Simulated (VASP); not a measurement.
# HfC: convergence, self-consistent run

HfC, Fm-3m (no. 225), 2 atoms in the cell. PBE0; PAW potentials Hf_pv, C (PBE set). VASP 6.6.1.

Wanted: energy within 2 meV/atom; gap on the mesh within 0.03 eV.

POSCAR:
```
HfC
1.0
    0.0000000000      2.3250000000      2.3250000000
    2.3250000000      0.0000000000      2.3250000000
    2.3250000000      2.3250000000      0.0000000000
Hf C
1 1
Direct
    0.5000000000      0.5000000000      0.5000000000
    0.0000000000      0.0000000000      0.0000000000
```

## How exact exchange is summed

| How exact exchange is summed | Energy less reference (meV/atom) | Gap on the mesh (eV) | Time (s) |
|---|---|---|---|
| default | 0.0 | 0.000 | 28 |
| NKREDX = 2 | -35.4 | 0.000 | 26 |
| NKREDY = 2 | -100.2 | 0.000 | 24 |
| NKREDZ = 2 | 92.5 | 0.000 | 25 |
| EVENONLY = T | -58.3 | 0.000 | 17 |
| ODDONLY = T | 2404.9 | 0.000 | 18 |
| LMAXFOCK = 2 | 46.3 | 0.000 | 21 |
| LMAXFOCK = 6 | 0.0 | 0.000 | 28 |
| HFALPHA = 0.5 | 0.0 | 0.000 | 28 |
| HFALPHA = 3.0 | 0.0 | 0.000 | 29 |
| HFRCUT = -1 | 42.6 | 0.000 | 29 |

## Question

For each series: keep the first row unless others stay within half of the tolerance and take at least 30 % less time, and then take the fastest.

## Answer

- how exact exchange is summed: default

## The input

INCAR.step1:
```
PREC = Accurate
ENCUT = 450
EDIFF = 1E-5
ISMEAR = 0
SIGMA = 0.02
LREAL = False
LASPH = True
ALGO = Normal
NELM = 100
ISIF = 2
LWAVE = True
LCHARG = False
GGA = PE
```

INCAR.step2, as INCAR.step1 but for:
```
- EDIFF = 1E-5
- LWAVE = True
+ EDIFF = 1E-7
+ LWAVE = False
+ PRECFOCK = Fast
+ ISTART = 1
+ LHFCALC = True
+ AEXX = 0.25
```

KPOINTS:
```
k-points
0
Gamma
  4 4 4
```

Commands (each step's output is kept before the next begins):
```
cat potpaw_PBE.64/Hf_pv/POTCAR potpaw_PBE.64/C/POTCAR > POTCAR
cp INCAR.step1 INCAR
mpirun -np 1 vasp_std > vasp.out
cp INCAR.step2 INCAR
mpirun -np 1 vasp_std > vasp.out
```

The chosen input took VASP 6.6.1 28 s on 1 core (Intel Xeon 6975P-C (Granite Rapids)), a shared host.

## An input that fails: NKRED = 2 on an odd mesh

VASP's message: internal error in FOCK_FCC: number of k-points incorrect 1 27 2 2 2 If you are not a developer, you should not encounter this problem. Please submit a bug report.

k mesh: 4 × 4 × 4 becomes 3 × 3 × 3.

Changes against the starting input:
```
(all steps)
+ NKRED = 2
(KPOINTS)
-k-points
+Automatic mesh
-  4 4 4
+  3 3 3
+  0 0 0
```
